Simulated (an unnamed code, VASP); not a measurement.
Given: the input of a run of VASP 6.6.1 on ZnCd2N2.

Contents of INCAR:

```
SYSTEM = ZnCd2N2
ALGO = Normal
EDIFF = 1E-7
ENCUT = 520
GGA = PE
ISIF = 2
ISMEAR = -1
LASPH = .TRUE.
LCHARG = .FALSE.
LREAL = .FALSE.
LWAVE = .FALSE.
NBANDS = 31
NELM = 80
PREC = Accurate
SIGMA = 0.05
```

KPOINTS

```
k-points
0
G
  8 8 4
  0 0 0
```

The input POSCAR:

```
ZnCd2N2
1.0
    3.4006576366     -1.9714786562      0.0000000000
    3.4006576366      1.9714786562      0.0000000000
   -2.2745659112      0.0000000000      6.5310990563
Cd Zn N
2 1 2
Direct
    0.7190370000      0.7150800000      0.1739130000
    0.2920210000      0.2709630000      0.8309360000
    0.5097240000      0.4841070000      0.4927210000
    0.5846240000      0.6066930000      0.7878620000
    0.4073110000      0.3996650000      0.2197620000
```

Potentials or basis: VASP PAW PBE potentials, release 64 (Cd, Zn, N).

The run is started by

```bash
$ cat potpaw_PBE.64/Cd/POTCAR potpaw_PBE.64/Zn/POTCAR potpaw_PBE.64/N/POTCAR > POTCAR
$ mpirun -np 1 vasp_std > vasp.out
```

Task: Translate it to the unnamed code. Potentials there: unnamed-code PAW.

Result: As run (the cutoff follows the program's own potentials):

The input input.yaml:

```yaml
crystal:
  lattice:
    - [3.4006576366, -1.9714786562, 0.0]
    - [3.4006576366, 1.9714786562, 0.0]
    - [-2.2745659112, 0.0, 6.5310990563]
  atoms:
    - { symbol: Cd, position: [0.719037, 0.71508, 0.173913] }
    - { symbol: Cd, position: [0.292021, 0.270963, 0.830936] }
    - { symbol: Zn, position: [0.509724, 0.484107, 0.492721] }
    - { symbol: "N", position: [0.584624, 0.606693, 0.787862] }
    - { symbol: "N", position: [0.407311, 0.399665, 0.219762] }
hamiltonian:
  xc: pbe
  pseudopotentials: { kind: paw }
kpoints:
  mp_grid: { grid: [8, 8, 4] }
scf:
  occupations: { method: fermi_dirac, width: 0.05 }
output:
  forces: true
  stress: true
  eigenvalues: true
```

Potentials or basis: unnamed-code PAW.

The run is started by

```console
$ dft run input.yaml --threads 2 --pin off --max-ram 5120MiB --backend cpu --events-out ev --progress --plain --runs-dir out
```

Both were run:

|  | VASP | unnamed code | unnamed code less VASP |
| --- | --- | --- | --- |
| gap on the k mesh at the Fermi level (eV) | none | none | - |
| pressure (GPa) | 0.5 | -0.4 | -0.84 |
| largest component of the traceless stress (GPa) | 1.38 | 1.21 | -0.176 |
| rms of the force components (eV/Å) | 0.717 | 0.694 | -0.0233 |

Atom by atom the forces differ by 0.032 eV/Å (rms over components). A gap of «none» marks a metal or a gap that the smearing closes. The functional is the same, so the differences come from potentials, cutoffs and numerics. The two sets of potentials don't hold the same shells in valence.

Run times:

|  | VASP | unnamed code |
| --- | --- | --- |
| wall time | not given | 35 s |
| run on | 1 core | 2 threads |
| processor | Intel Xeon Platinum 8488C (Sapphire Rapids) | Intel Xeon at 2.5 GHz (Skylake/Cascade Lake) |
| launch command | `mpirun -np 1 vasp_std > vasp.out` | `dft run input.yaml --threads 2 --pin off --max-ram 5120MiB --backend cpu --events-out ev --progress --plain --runs-dir out` |

Each time is that of a single run on a shared host, so it is rough. A run may also have computed things that aren't shown. The unnamed code was a development build.
